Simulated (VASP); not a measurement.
**Cs2InAgCl6: what moves the LDA gap besides the functional**

How far does the LDA gap of Cs2InAgCl6 depend on cutoff, mesh and cell? The starting structure is a measured crystal structure from the Crystallography Open Database. The atoms were first relaxed with LDA in that cell, in a run that isn't shown, and the relaxed structure is the one below.

Method: Kohn-Sham DFT with plane waves and PAW; LDA, in VASP 6.6.1.

## 1. The structure

The structure is cubic, space group Fm-3m (No. 225). The conventional cell has a = 10.469 Å, b = 10.469 Å, c = 10.469 Å, α = 90.00°, β = 90.00°, γ = 90.00°. Cs has 12 Cl at 3.70 Å nearest. In has 6 Cl at 2.54 Å nearest. Nearest to Ag lie 6 Cl at 2.69 Å. Nearest to Cl lie 1 In at 2.54 Å and 1 Ag at 2.69 Å and 4 Cs at 3.70 Å. Farther neighbours and most contacts between anions are not listed.

Coordinates:

```cif
data_structure
_symmetry_space_group_name_H-M 'P 1'
_symmetry_Int_Tables_number 1
_cell_length_a 7.4027
_cell_length_b 7.4027
_cell_length_c 7.4027
_cell_angle_alpha 60.000
_cell_angle_beta 60.000
_cell_angle_gamma 60.000
_cell_volume 286.85
loop_
_atom_site_label
_atom_site_type_symbol
_atom_site_fract_x
_atom_site_fract_y
_atom_site_fract_z
_atom_site_occupancy
Cs1 Cs 0.75000 0.75000 0.75000 1
Cs2 Cs 0.25000 0.25000 0.25000 1
In3 In 0.00000 0.00000 0.00000 1
Ag4 Ag 0.50000 0.50000 0.50000 1
Cl5 Cl 0.75698 0.75698 0.24302 1
Cl6 Cl 0.24302 0.24302 0.75698 1
Cl7 Cl 0.75698 0.24302 0.75698 1
Cl8 Cl 0.24302 0.75698 0.75698 1
Cl9 Cl 0.24302 0.75698 0.24302 1
Cl10 Cl 0.75698 0.24302 0.24302 1
```

## 2. Reference bands

INCAR

```
SYSTEM = Cs2InAgCl6
PREC = Accurate
ENCUT = 350
EDIFF = 1E-06
NELM = 100
ISMEAR = 0
SIGMA = 0.03
LREAL = .FALSE.
ALGO = Normal
GGA = CA
NBANDS = 66
LASPH = .TRUE.
LORBIT = 11
LWAVE = .FALSE.
LCHARG = .FALSE.
KPAR = 8
NCORE = 2
```

POSCAR

```
Cs2InAgCl6
1.0
    0.0000000000      5.2345000000      5.2345000000
    5.2345000000      0.0000000000      5.2345000000
    5.2345000000      5.2345000000      0.0000000000
Cs In Ag Cl
2 1 1 6
Direct
    0.7500000000      0.7500000000      0.7500000000
    0.2500000000      0.2500000000      0.2500000000
    0.0000000000      0.0000000000      0.0000000000
    0.5000000000      0.5000000000      0.5000000000
    0.7569838055      0.7569838055      0.2430161945
    0.2430161945      0.2430161945      0.7569838055
    0.7569838055      0.2430161945      0.7569838055
    0.2430161945      0.7569838055      0.7569838055
    0.2430161945      0.7569838055      0.2430161945
    0.7569838055      0.2430161945      0.2430161945
```

KPOINTS

```
Automatic mesh
0
Gamma
4 4 4
0 0 0
```

KPOINTS_OPT

```
Line mode
8
Line-mode
Reciprocal
  0.00000000   0.00000000   0.00000000 GAMMA
  0.50000000   0.00000000   0.50000000 X

  0.50000000   0.00000000   0.50000000 X
  0.50000000   0.25000000   0.75000000 W

  0.50000000   0.25000000   0.75000000 W
  0.37500000   0.37500000   0.75000000 K

  0.37500000   0.37500000   0.75000000 K
  0.00000000   0.00000000   0.00000000 GAMMA

  0.00000000   0.00000000   0.00000000 GAMMA
  0.50000000   0.50000000   0.50000000 L

  0.50000000   0.50000000   0.50000000 L
  0.62500000   0.25000000   0.62500000 U

  0.62500000   0.25000000   0.62500000 U
  0.50000000   0.25000000   0.75000000 W

  0.50000000   0.25000000   0.75000000 W
  0.50000000   0.50000000   0.50000000 L

  0.50000000   0.50000000   0.50000000 L
  0.37500000   0.37500000   0.75000000 K

  0.62500000   0.25000000   0.62500000 U
  0.50000000   0.00000000   0.50000000 X
```

Potentials, in the order of the species: Cs_sv, In_d, Ag and Cl (LDA family, release 64).

Run with:

```console
$ mpirun -np 16 vasp_std
```

Output:

```text
[banner, memory and clock lines left out]
running   16 mpi-ranks, on    1 nodes
 distrk:  each k-point on    2 cores,    8 groups
 distr:  one band on    2 cores,    1 groups

 POSCAR found type information on POSCAR CsInAgCl
 POSCAR found :  4 types and      10 ions
 LDA part: xc-table for (Slater(with rela. corr.)+CA(PZ))
 , standard interpolation
 POSCAR, INCAR and KPOINTS ok, starting setup
 FFT: planning ... GRIDC
 FFT: planning ... GRID_SOFT
 FFT: planning ... GRID
 WAVECAR not read
 entering main loop
       N       E                     dE             d eps       ncg     rms          rms(c)
DAV:   1     0.577752161174E+03    0.57775E+03   -0.28330E+04  1064   0.872E+02
DAV:   2     0.339321141143E+02   -0.54382E+03   -0.50821E+03  1218   0.231E+02
DAV:   3    -0.354091152791E+02   -0.69341E+02   -0.68299E+02  1286   0.985E+01
DAV:   4    -0.380125042042E+02   -0.26034E+01   -0.25907E+01  1312   0.209E+01
DAV:   5    -0.381233100132E+02   -0.11081E+00   -0.11076E+00  1552   0.424E+00    0.104E+01
DAV:   6    -0.367306041767E+02    0.13927E+01   -0.23259E+00  1398   0.116E+01    0.726E+00
DAV:   7    -0.366110910190E+02    0.11951E+00   -0.91211E-01  1560   0.517E+00    0.333E+00
DAV:   8    -0.365979953881E+02    0.13096E-01   -0.11437E-01  1420   0.136E+00    0.773E-01
DAV:   9    -0.365965312140E+02    0.14642E-02   -0.45816E-03  1488   0.406E-01    0.210E-01
DAV:  10    -0.365965348277E+02   -0.36138E-05   -0.71358E-04  1594   0.142E-01    0.105E-01
DAV:  11    -0.365965562726E+02   -0.21445E-04   -0.10382E-04  1336   0.338E-02    0.335E-02
DAV:  12    -0.365965570832E+02   -0.81056E-06   -0.10185E-05  1440   0.188E-02    0.125E-02
DAV:  13    -0.365965567892E+02    0.29400E-06   -0.18606E-06  1000   0.533E-03
   1 F= -.36596557E+02 E0= -.36596557E+02  d E =-.531720E-17
 Start KPOINTS_OPT (optional k-point list driver)
k-point batch [1-8\80]
       N       E                     dE             ncg
DAV:   1     0.122308011409E+04   -0.47617E+04     1056
DAV:   2    -0.308476096345E+04   -0.43078E+04     1216
DAV:   3    -0.364702603201E+04   -0.56227E+03     1266
DAV:   4    -0.366968360890E+04   -0.22658E+02     1296
DAV:   5    -0.367060311512E+04   -0.91951E+00     1564
DAV:   6    -0.367062020792E+04   -0.17093E-01     1400
DAV:   7    -0.367062076764E+04   -0.55972E-03     1600
DAV:   8    -0.367062077276E+04   -0.51138E-05     1288
DAV:   9    -0.367062077285E+04   -0.92210E-07      928
[...]
k-point batch [73-80\80]
       N       E                     dE             ncg
DAV:   1     0.113390917559E+04   -0.98981E+04     1056
DAV:   2    -0.314211460891E+04   -0.42760E+04     1224
DAV:   3    -0.367631565542E+04   -0.53420E+03     1282
DAV:   4    -0.369735780631E+04   -0.21042E+02     1320
DAV:   5    -0.369818424259E+04   -0.82644E+00     1504
DAV:   6    -0.369820652803E+04   -0.22285E-01     1472
DAV:   7    -0.369820724109E+04   -0.71306E-03     1584
DAV:   8    -0.369820724806E+04   -0.69732E-05     1368
DAV:   9    -0.369820724818E+04   -0.11849E-06      952
```

Elapsed: 74 s, on 16 MPI ranks of AMD EPYC 7R43, shared host; peak memory 4 GiB.

Lines that name or quote the potential files are left out of all logs, and their timing lines are given in words.

OUTCAR, selected parts (step 2):

```text
ion  position               nearest neighbor table
   1  0.750  0.750  0.750-
   2  0.250  0.250  0.250-
   3  0.000  0.000  0.000-   5 2.54   6 2.54   7 2.54   8 2.54   9 2.54  10 2.54
   4  0.500  0.500  0.500-   5 2.69   6 2.69   7 2.69   8 2.69   9 2.69  10 2.69
   5  0.757  0.757  0.243-   3 2.54   4 2.69
   6  0.243  0.243  0.757-   3 2.54   4 2.69
   7  0.757  0.243  0.757-   3 2.54   4 2.69
   8  0.243  0.757  0.757-   3 2.54   4 2.69
   9  0.243  0.757  0.243-   3 2.54   4 2.69
  10  0.757  0.243  0.243-   3 2.54   4 2.69

  LATTYP: Found a face centered cubic cell.
 ALAT       =    10.4690000000

 Subroutine GETGRP returns: Found 48 space group operations
 (whereof 48 operations were pure point group operations)

The static configuration has the point symmetry O_h .

 Found      8 irreducible k-points:

   k-points           NKPTS =      8   k-points in BZ     NKDIM =      8   number of bands    NBANDS=     66

   dimension x,y,z NGX =    48 NGY =   48 NGZ =   48
   dimension x,y,z NGXF=    96 NGYF=   96 NGZF=   96

   ENCUT  =  350.0 eV  25.72 Ry    5.07 a.u.  11.29 11.29 11.29*2*pi/ulx,y,z

   NELECT =      84.0000    total number of electrons

 k-points in reciprocal lattice and weights: Automatic mesh
   0.00000000  0.00000000  0.00000000       0.016
   0.25000000  0.00000000  0.00000000       0.125
   0.50000000  0.00000000  0.00000000       0.062
   0.25000000  0.25000000  0.00000000       0.094
   0.50000000  0.25000000  0.00000000       0.375
  -0.25000000  0.25000000  0.00000000       0.188
   0.50000000  0.50000000  0.00000000       0.047
  -0.25000000  0.50000000  0.25000000       0.094

 average (electrostatic) potential at core
       1 -46.9634       2 -46.9634       3 -98.6203       4 -75.8412       5 -96.9958
       6 -96.9958       7 -96.9958       8 -96.9958       9 -96.9958      10 -96.9958

 E-fermi :   1.3593

 k-point     1 :       0.0000    0.0000    0.0000
  band No.  band energies     occupation
    ...
     38       0.2306      2.00000
     39       0.2306      2.00000
     40       0.2306      2.00000
     41       1.1864      2.00000
     42       1.1864      2.00000
     43       1.9056      0.00000
     44       6.0067      0.00000
     45       6.1030      0.00000
     46       6.1030      0.00000
     47       6.1030      0.00000
    ...

 k-point     2 :       0.2500    0.0000    0.0000
  band No.  band energies     occupation
    ...
     38       0.0533      2.00000
     39       0.0533      2.00000
     40       0.1336      2.00000
     41       0.8778      2.00000
     42       0.8778      2.00000
     43       2.6875      0.00000
     44       5.7456      0.00000
     45       6.5407      0.00000
     46       6.7777      0.00000
     47       6.7777      0.00000
    ...

 k-point     3 :       0.5000    0.0000    0.0000
  band No.  band energies     occupation
    ...
     38      -0.0348      2.00000
     39       0.0043      2.00000
     40       0.0043      2.00000
     41       0.6203      2.00000
     42       0.6203      2.00000
     43       3.6962      0.00000
     44       4.8826      0.00000
     45       7.2695      0.00000
     46       7.4763      0.00000
     47       7.4999      0.00000
    ...

  Total       -4.8018374     -4.8018374     -4.8018374      0.0000000      0.0000000      0.0000000
  in kB      -26.8202252    -26.8202252    -26.8202252      0.0000000      0.0000000      0.0000000
  external PRESSURE =     -26.8202252 kB  Pullay stress =       0.0000000 kB

  energy-cutoff  :      350.00
  volume of cell :      286.85
      direct lattice vectors                 reciprocal lattice vectors
     0.000000000  5.234500000  5.234500000    -0.095520107  0.095520107  0.095520107
     5.234500000  0.000000000  5.234500000     0.095520107 -0.095520107  0.095520107
     5.234500000  5.234500000  0.000000000     0.095520107  0.095520107 -0.095520107

 POSITION                                       TOTAL-FORCE (eV/Angst)
 -----------------------------------------------------------------------------------
      7.85175      7.85175      7.85175         0.000000     -0.000000     -0.000000
      2.61725      2.61725      2.61725        -0.000000     -0.000000     -0.000000
      0.00000      0.00000      0.00000         0.000000     -0.000000     -0.000000
      5.23450      5.23450      5.23450         0.000000     -0.000000     -0.000000
      5.23450      5.23450      7.92486         0.000000     -0.000000     -0.009792
      5.23450      5.23450      2.54414         0.000000     -0.000000      0.009792
      5.23450      7.92486      5.23450         0.000000     -0.009792     -0.000000
      7.92486      5.23450      5.23450        -0.009792     -0.000000     -0.000000
      5.23450      2.54414      5.23450         0.000000      0.009792     -0.000000
      2.54414      5.23450      5.23450         0.009792     -0.000000     -0.000000
 -----------------------------------------------------------------------------------
    total drift:                               -0.000000     -0.000000     -0.000000

  FREE ENERGIE OF THE ION-ELECTRON SYSTEM (eV)
  ---------------------------------------------------
  free  energy   TOTEN  =       -36.5965567892 eV

  energy  without entropy=      -36.5965567892  energy(sigma->0) =      -36.59655679

 total charge
# of ion       s       p       d       tot
------------------------------------------
    1        1.836   4.685   0.024   6.545
    2        1.836   4.685   0.024   6.545
    3        0.707   0.580   9.975  11.262
    4        0.216   0.171   9.321   9.708
    5        1.594   3.489   0.000   5.083
    6        1.594   3.489   0.000   5.083
    7        1.594   3.489   0.000   5.083
    8        1.594   3.489   0.000   5.083
    9        1.594   3.489   0.000   5.083
   10        1.594   3.489   0.000   5.083
--------------------------------------------------
tot         14.159  31.057  19.343  64.560

[... 3 further parts left out ...]
```

Spin-orbit coupling is off here; with elements this heavy it can split and shift levels by tenths of an eV. At this level the cell is under a tension of 2.7 GPa, so at these settings it is away from equilibrium.

The reference gap is 0.719 eV.

## 3. Bands with cell and atoms relaxed by LDA

Against step 2 the input has another starting structure. The cell comes from a relaxation at this level, not shown (264.84 Å³).

INCAR is that of step 2.

POSCAR

```
Cs2InAgCl6
1.0
    0.0000000000      5.0970572720      5.0970572720
    5.0970572720      0.0000000000      5.0970572720
    5.0970572720      5.0970572720      0.0000000000
Cs In Ag Cl
2 1 1 6
Direct
    0.7500000000      0.7500000000      0.7500000000
    0.2500000000      0.2500000000      0.2500000000
    0.0000000000      0.0000000000      0.0000000000
    0.5000000000      0.5000000000      0.5000000000
    0.7543975767      0.7543975767      0.2456024233
    0.2456024233      0.2456024233      0.7543975767
    0.7543975767      0.2456024233      0.7543975767
    0.2456024233      0.7543975767      0.7543975767
    0.2456024233      0.7543975767      0.2456024233
    0.7543975767      0.2456024233      0.2456024233
```

KPOINTS is that of step 2.

KPOINTS_OPT is that of step 2.

Run with:

```console
$ mpirun -np 16 vasp_std
```

Output:

```text
[... set-up lines as in an earlier step ...]
 entering main loop
       N       E                     dE             d eps       ncg     rms          rms(c)
DAV:   1     0.584926274580E+03    0.58493E+03   -0.28398E+04  1056   0.883E+02
DAV:   2     0.331981351987E+02   -0.55173E+03   -0.51445E+03  1202   0.238E+02
DAV:   3    -0.355106253142E+02   -0.68709E+02   -0.67572E+02  1302   0.983E+01
DAV:   4    -0.381344631667E+02   -0.26238E+01   -0.26116E+01  1296   0.209E+01
[...]
DAV:  10    -0.367843731610E+02    0.76023E-04   -0.38828E-04  1664   0.173E-01    0.102E-01
DAV:  11    -0.367843932832E+02   -0.20122E-04   -0.14842E-04  1296   0.403E-02    0.377E-02
DAV:  12    -0.367843932704E+02    0.12872E-07   -0.83606E-06  1520   0.182E-02
   1 F= -.36784393E+02 E0= -.36784393E+02  d E =-.198968E-18
 Start KPOINTS_OPT (optional k-point list driver)
k-point batch [1-8\80]
       N       E                     dE             ncg
DAV:   1     0.174445119429E+04   -0.39740E+04     1064
DAV:   2    -0.269348946988E+04   -0.44379E+04     1192
DAV:   3    -0.327238524701E+04   -0.57890E+03     1276
DAV:   4    -0.329545383862E+04   -0.23069E+02     1280
DAV:   5    -0.329631993656E+04   -0.86610E+00     1518
DAV:   6    -0.329634737508E+04   -0.27439E-01     1400
DAV:   7    -0.329634830225E+04   -0.92717E-03     1560
DAV:   8    -0.329634831144E+04   -0.91866E-05     1384
DAV:   9    -0.329634831157E+04   -0.12764E-06      928
[...]
k-point batch [73-80\80]
       N       E                     dE             ncg
DAV:   1     0.163257594908E+04   -0.95973E+04     1056
DAV:   2    -0.273775812020E+04   -0.43703E+04     1184
DAV:   3    -0.330451869164E+04   -0.56676E+03     1232
DAV:   4    -0.332811816071E+04   -0.23599E+02     1360
DAV:   5    -0.332900840152E+04   -0.89024E+00     1528
DAV:   6    -0.332903483670E+04   -0.26435E-01     1520
DAV:   7    -0.332903547800E+04   -0.64130E-03     1544
DAV:   8    -0.332903548519E+04   -0.71889E-05     1464
DAV:   9    -0.332903548529E+04   -0.98290E-07      976
```

Elapsed: 74 s, on 16 MPI ranks; peak memory 3.9 GiB.

OUTCAR, selected parts (step 3):

```text
  Total       -0.1152807     -0.1152807     -0.1152807      0.0000000     -0.0000000     -0.0000000
  in kB       -0.6973948     -0.6973948     -0.6973948      0.0000000     -0.0000000     -0.0000000
  external PRESSURE =      -0.6973948 kB  Pullay stress =       0.0000000 kB

 POSITION                                       TOTAL-FORCE (eV/Angst)
 -----------------------------------------------------------------------------------
      7.64559      7.64559      7.64559        -0.000000      0.000000     -0.000000
      2.54853      2.54853      2.54853        -0.000000     -0.000000      0.000000
      0.00000      0.00000      0.00000        -0.000000      0.000000      0.000000
      5.09706      5.09706      5.09706        -0.000000     -0.000000     -0.000000
      5.09706      5.09706      7.69042        -0.000000      0.000000      0.000858
      5.09706      5.09706      2.50370        -0.000000      0.000000     -0.000858
      5.09706      7.69042      5.09706        -0.000000      0.000858      0.000000
      7.69042      5.09706      5.09706         0.000858      0.000000      0.000000
      5.09706      2.50370      5.09706        -0.000000     -0.000858      0.000000
      2.50370      5.09706      5.09706        -0.000858      0.000000      0.000000
 -----------------------------------------------------------------------------------
    total drift:                               -0.000000     -0.000000     -0.000000

  FREE ENERGIE OF THE ION-ELECTRON SYSTEM (eV)
  ---------------------------------------------------
  free  energy   TOTEN  =       -36.7843932704 eV

  energy  without entropy=      -36.7843932704  energy(sigma->0) =      -36.78439327

[... 1 part as in an earlier step ...]

[... 2 further parts left out ...]
[key lines of the parts left out:]
E-fermi :   2.2786
```

With cell and atoms relaxed by LDA the gap is 0.633 eV, -0.086 eV from the reference.

## 4. Bands with no band path

Against step 2 the input has no band path (also changed: NBANDS).

Edit INCAR of step 3 so:

```diff
@@ -10,3 +10,3 @@
 GGA = CA
-NBANDS = 66
+NBANDS = 52
 LASPH = .TRUE.
```

POSCAR

```
Cs2InAgCl6
1.0
    0.0000000000      5.2345000000      5.2345000000
    5.2345000000      0.0000000000      5.2345000000
    5.2345000000      5.2345000000      0.0000000000
Cs In Ag Cl
2 1 1 6
Direct
    0.7500000000      0.7500000000      0.7500000000
    0.2500000000      0.2500000000      0.2500000000
    0.0000000000      0.0000000000      0.0000000000
    0.5000000000      0.5000000000      0.5000000000
    0.7569838055      0.7569838055      0.2430161945
    0.2430161945      0.2430161945      0.7569838055
    0.7569838055      0.2430161945      0.7569838055
    0.2430161945      0.7569838055      0.7569838055
    0.2430161945      0.7569838055      0.2430161945
    0.7569838055      0.2430161945      0.2430161945
```

KPOINTS is that of step 3.

Run with:

```console
$ mpirun -np 16 vasp_std
```

Output:

```text
[... set-up lines as in an earlier step ...]
 entering main loop
       N       E                     dE             d eps       ncg     rms          rms(c)
DAV:   1     0.619538642173E+03    0.61954E+03   -0.29247E+04   832   0.110E+03
DAV:   2     0.335873542360E+02   -0.58595E+03   -0.56310E+03  1040   0.286E+02
DAV:   3    -0.351101079600E+02   -0.68697E+02   -0.68163E+02   980   0.115E+02
DAV:   4    -0.379873332561E+02   -0.28772E+01   -0.28687E+01  1040   0.273E+01
[...]
DAV:  10    -0.365965348248E+02   -0.36654E-04   -0.86537E-04  1320   0.196E-01    0.103E-01
DAV:  11    -0.365965564788E+02   -0.21654E-04   -0.10463E-04  1056   0.413E-02    0.324E-02
DAV:  12    -0.365965570316E+02   -0.55285E-06   -0.79258E-06  1232   0.196E-02
   1 F= -.36596557E+02 E0= -.36596557E+02  d E =-.112064E-18
```

Wall time 11 s (16 MPI ranks); peak memory 3.3 GiB; 2.8 min of CPU time.

Parts of OUTCAR (step 4):

```text
  Total       -4.8121175     -4.8121175     -4.8121175     -0.0000000     -0.0000000      0.0000000
  in kB      -26.8776439    -26.8776439    -26.8776439     -0.0000000     -0.0000000      0.0000000
  external PRESSURE =     -26.8776439 kB  Pullay stress =       0.0000000 kB

 POSITION                                       TOTAL-FORCE (eV/Angst)
 -----------------------------------------------------------------------------------
      7.85175      7.85175      7.85175         0.000000      0.000000      0.000000
      2.61725      2.61725      2.61725         0.000000      0.000000      0.000000
      0.00000      0.00000      0.00000        -0.000000      0.000000     -0.000000
      5.23450      5.23450      5.23450         0.000000      0.000000      0.000000
      5.23450      5.23450      7.92486         0.000000      0.000000     -0.010079
      5.23450      5.23450      2.54414         0.000000      0.000000      0.010079
      5.23450      7.92486      5.23450         0.000000     -0.010079      0.000000
      7.92486      5.23450      5.23450        -0.010079      0.000000      0.000000
      5.23450      2.54414      5.23450         0.000000      0.010079      0.000000
      2.54414      5.23450      5.23450         0.010079      0.000000      0.000000
 -----------------------------------------------------------------------------------
    total drift:                               -0.000000     -0.000000     -0.000000

  FREE ENERGIE OF THE ION-ELECTRON SYSTEM (eV)
  ---------------------------------------------------
  free  energy   TOTEN  =       -36.5965570316 eV

  energy  without entropy=      -36.5965570316  energy(sigma->0) =      -36.59655703

[... 1 part as in an earlier step ...]

[... 2 further parts left out ...]
[key lines of the parts left out:]
E-fermi :   1.3689
```

With no band path the gap is 0.719 eV, +0.000 eV from the reference, read on the mesh alone.

[end of part 1 of 2]

[Lines on the potential files, build, host, timing and source positions are cut from VASP's logs without a mark.]

[Logs are printed without paths, hosts, clocks, repeated set-up lines and the standing remarks that a program may print on its own settings, such as how far it seeks lower states.]

[Hosts, paths, dates, database ids (printed as entryN), source tags and the programs' standing remarks are cut or masked in the printed files.]
